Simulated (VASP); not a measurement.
# CoPdO2: convergence with the SCF solver and SCF threshold, part 4 of 4

How sensitive are energy, pressure and forces of CoPdO2 to the SCF solver and SCF threshold? The series runs use PBEsol. The start is a computed cell from the Materials Project.

VASP 6.6.1; PBEsol, spin-polarised from a ferromagnetic start (one magnetic atom a cell); plane waves and PAW (Co, Pd, O).

Still holding for the runs below: Oxides and halides of Co are often magnetic insulators, and a metal at this level, without U or exact exchange, may be an artefact.

So far. Step 12 (SCF threshold: EDIFF = 0.001): Against the run before the energy moves by -0.02 meV an atom and the pressure by +0.15 GPa, after 12 cycles in 33 s. Step 13 (SCF threshold: EDIFF = 1E-04): Against the run before the energy moves by -0.11 meV an atom and the pressure by -1.35 GPa, after 14 cycles in 36 s.

## Step 14: SCF threshold: EDIFF = 1E-05 (continued)

Parts of OUTCAR (step 14):

```text
  Total       -2.5353061     -2.5353061     -2.9508851      0.0000000     -0.0000000      0.0000000
  in kB      -96.0215206    -96.0215206   -111.7610513      0.0000000     -0.0000000      0.0000000
  external PRESSURE =    -101.2680308 kB  Pullay stress =       0.0000000 kB

 POSITION                                       TOTAL-FORCE (eV/Angst)
 -----------------------------------------------------------------------------------
      0.00000      1.65317      2.97889         0.000000     -0.000000      0.000000
      0.00000      0.00000      0.00000        -0.000000     -0.000000      0.000000
      0.00000      3.30635      3.94745        -0.000000      0.000000     -0.207523
      0.00000      0.00000      2.01032        -0.000000     -0.000000      0.207523
 -----------------------------------------------------------------------------------
    total drift:                               -0.000000      0.000000     -0.000000

  FREE ENERGIE OF THE ION-ELECTRON SYSTEM (eV)
  ---------------------------------------------------
  free  energy   TOTEN  =       -27.7135296071 eV

  energy  without entropy=      -27.7047831765  energy(sigma->0) =      -27.70915639

 magnetization (x)
# of ion       s       p       d       tot
------------------------------------------
    1        0.000   0.000   0.000   0.000
    2        0.000   0.000   0.000   0.000
    3        0.000  -0.000   0.000  -0.000
    4        0.000  -0.000   0.000  -0.000
--------------------------------------------------
tot          0.000  -0.000   0.000   0.000

[... 2 parts as in an earlier step ...]

[... 1 further part left out ...]
[key lines of the parts left out:]
E-fermi :   7.4117
```

Against the run before the energy stays within 0.01 meV an atom; the pressure moves by +1.00 GPa, after 16 cycles in 35 s.

## Step 15: SCF threshold: EDIFF = 1E-06

The input, INCAR:

```
SYSTEM = CoPdO2
PREC = Accurate
ENCUT = 520
EDIFF = 1E-06
NELM = 100
ISMEAR = -1
SIGMA = 0.05
LREAL = .FALSE.
ALGO = Normal
GGA = PS
NBANDS = 25
ISPIN = 2
MAGMOM = 2 0 0 0
LASPH = .TRUE.
LMAXMIX = 4
LORBIT = 11
LWAVE = .FALSE.
LCHARG = .FALSE.
KPAR = 4
ISIF = 2
```

The input, POSCAR:

```
CoPdO2
1.0
    1.4316899074      2.4797596602      0.0000000000
   -1.4316899074      2.4797596602      0.0000000000
    0.0000000000     -1.6531731068      5.9577715763
Co Pd O
1 1 2
Direct
    0.5000000000      0.5000000000      0.5000000000
    0.0000000000      0.0000000000      0.0000000000
    0.8875240000      0.8875240000      0.6625720000
    0.1124760000      0.1124760000      0.3374280000
```

The input, KPOINTS:

```
Automatic mesh
0
Gamma
9 9 9
0 0 0
```

Potentials, in the order of the species: Co, Pd and O (PBE family, release 64).

The run is started by

```bash
$ mpirun -np 4 vasp_std
```

The program printed:

```text
[... set-up lines as in an earlier step ...]
 entering main loop
       N       E                     dE             d eps       ncg     rms          rms(c)
[... 18 cycles as in an earlier step ...]
   1 F= -.27713525E+02 E0= -.27709145E+02  d E =-.875874E-02  mag=    -0.0000
```

Elapsed: 44 s, on 4 MPI ranks of Intel Xeon 6975P-C (Granite Rapids), shared host; peak memory 1.2 GiB.

From OUTCAR (step 15):

```text
[... 7 parts as in an earlier step ...]

[... 1 further part left out ...]
[key lines of the parts left out:]
E-fermi :   7.4125
```

Against the run before the energy stays within 0.01 meV an atom; the pressure moves by -0.30 GPa, after 18 cycles in 44 s.

## Step 16: SCF threshold: EDIFF = 1E-08

INCAR: that of step 15 with these lines changed.

```diff
@@ -3,3 +3,3 @@
 ENCUT = 520
-EDIFF = 1E-06
+EDIFF = 1E-08
 NELM = 100
```

POSCAR is that of step 15.

KPOINTS is that of step 15.

The run is started by

```bash
$ mpirun -np 4 vasp_std
```

The program printed:

```text
[... set-up lines as in an earlier step ...]
 entering main loop
       N       E                     dE             d eps       ncg     rms          rms(c)
[... 16 cycles as in an earlier step ...]
DAV:  17    -0.277135250459E+02    0.46376E-05   -0.45004E-06 12446   0.406E-02    0.580E-03
DAV:  18    -0.277135248961E+02    0.14978E-06   -0.15843E-06 11965   0.132E-02    0.211E-03
DAV:  19    -0.277135248951E+02    0.10114E-08   -0.72690E-08 11874   0.426E-03
   1 F= -.27713525E+02 E0= -.27709145E+02  d E =-.875999E-02  mag=    -0.0000
```

The job ended after 42 s (4 MPI ranks; peak memory 1.2 GiB; 2.7 min of CPU time).

From OUTCAR (step 16):

```text
  Total       -2.6106730     -2.6106730     -3.0493050      0.0000000     -0.0000000     -0.0000000
  in kB      -98.8759501    -98.8759501   -115.4885811      0.0000000     -0.0000000     -0.0000000
  external PRESSURE =    -104.4134937 kB  Pullay stress =       0.0000000 kB

 POSITION                                       TOTAL-FORCE (eV/Angst)
 -----------------------------------------------------------------------------------
      0.00000      1.65317      2.97889         0.000000      0.000000      0.000000
      0.00000      0.00000      0.00000        -0.000000      0.000000      0.000000
      0.00000      3.30635      3.94745        -0.000000      0.000000     -0.208255
      0.00000      0.00000      2.01032        -0.000000     -0.000000      0.208255
 -----------------------------------------------------------------------------------
    total drift:                               -0.000000      0.000000     -0.000000

  FREE ENERGIE OF THE ION-ELECTRON SYSTEM (eV)
  ---------------------------------------------------
  free  energy   TOTEN  =       -27.7135248951 eV

  energy  without entropy=      -27.7047649081  energy(sigma->0) =      -27.70914490

[... 3 parts as in an earlier step ...]

[... 1 further part left out ...]
[key lines of the parts left out:]
E-fermi :   7.4126
```

Against the run before the energy stays within 0.01 meV an atom; the pressure moves by -0.02 GPa, after 19 cycles in 42 s.

## Step 17: The SCF threshold series as a table

This step: convergence of PBEsol results with the threshold; plane waves and PAW (VASP 6.6.1).

No new run; the numbers come from the runs before.

Differences are taken from the run with EDIFF = 1E-08. Results of the series, by row:

```csv
setting,status,energy less the reference (meV/atom),pressure (GPa),largest force difference (meV/Å),moment (μB),SCF cycles,wall time (s)
EDIFF = 0.01,converged,0.1268,-9.922,17.22,-0.0152,12,31
EDIFF = 0.001,converged,0.1074,-9.775,13.82,-0.0144,12,33
EDIFF = 1E-04,converged,-0.004792,-11.12,0.442,0.0032,14,36
EDIFF = 1E-05,converged,-0.002873,-10.13,0.732,1.00e-4,16,35
EDIFF = 1E-06,converged,-1.50e-4,-10.43,0.132,0,18,44
EDIFF = 1E-08,converged,0,-10.44,0,0,19,42
```

## Step 18: What came out

```json
{
 "fewest SCF cycles": "ALGO = Normal; ALGO = Fast (18)",
 "most SCF cycles among converged runs": "ALGO = All (25)",
 "spread of the pressure over the SCF solver": "0.518 GPa",
 "spread of the energy over the SCF solver": "0.00455 meV/atom",
 "SCF threshold from which the energy stays within 10 meV/atom of the reference": "EDIFF = 0.01",
 "SCF threshold from which the energy stays within 1 meV/atom of the reference": "EDIFF = 0.01",
 "SCF threshold from which the pressure stays within 0.2 GPa of the reference": "EDIFF = 1E-06",
 "spread of the pressure over the SCF threshold": "1.35 GPa",
 "spread of the energy over the SCF threshold": "0.132 meV/atom"
}
```

**Reading.** All SCF solvers that converged agree within 0.05 meV an atom. No setting beats the 37 s of ALGO = Normal by a fifth or more; the slowest converged run is ALGO = VeryFast, at 50 s. On a shared host such times are rough. Yet the pressure of AMIX = 0.8 is +0.42 GPa off: EDIFF tests the energy, which is second order in the error of the density, while the stress is first order. From EDIFF = 0.01 on, the energy stays within 1 meV an atom of the reference, at 74 % of its time. The pressure holds within 0.2 GPa from EDIFF = 1E-06 on. The loosest stop saves 7 of 19 cycles and costs +0.1 meV an atom, +0.52 GPa, 17.2 meV/Å in forces. ALGO = Damped and IMIX = 1, AMIX = 0.2 did not converge.

[Lines on the potential files, build, host, timing and source positions are cut from VASP's logs without a mark.]

[Logs are printed without paths, hosts, clocks, repeated set-up lines and the standing remarks that a program may print on its own settings, such as how far it seeks lower states.]

[Hosts, paths, dates, database ids (printed as entryN), source tags and the programs' standing remarks are cut or masked in the printed files.]

[A measured line is paired with the nearest computed mode of its activity, which favours agreement.]

[In band tables of VASP the shares of atoms and orbitals are scaled to a sum of 1 inside the atoms' spheres.]
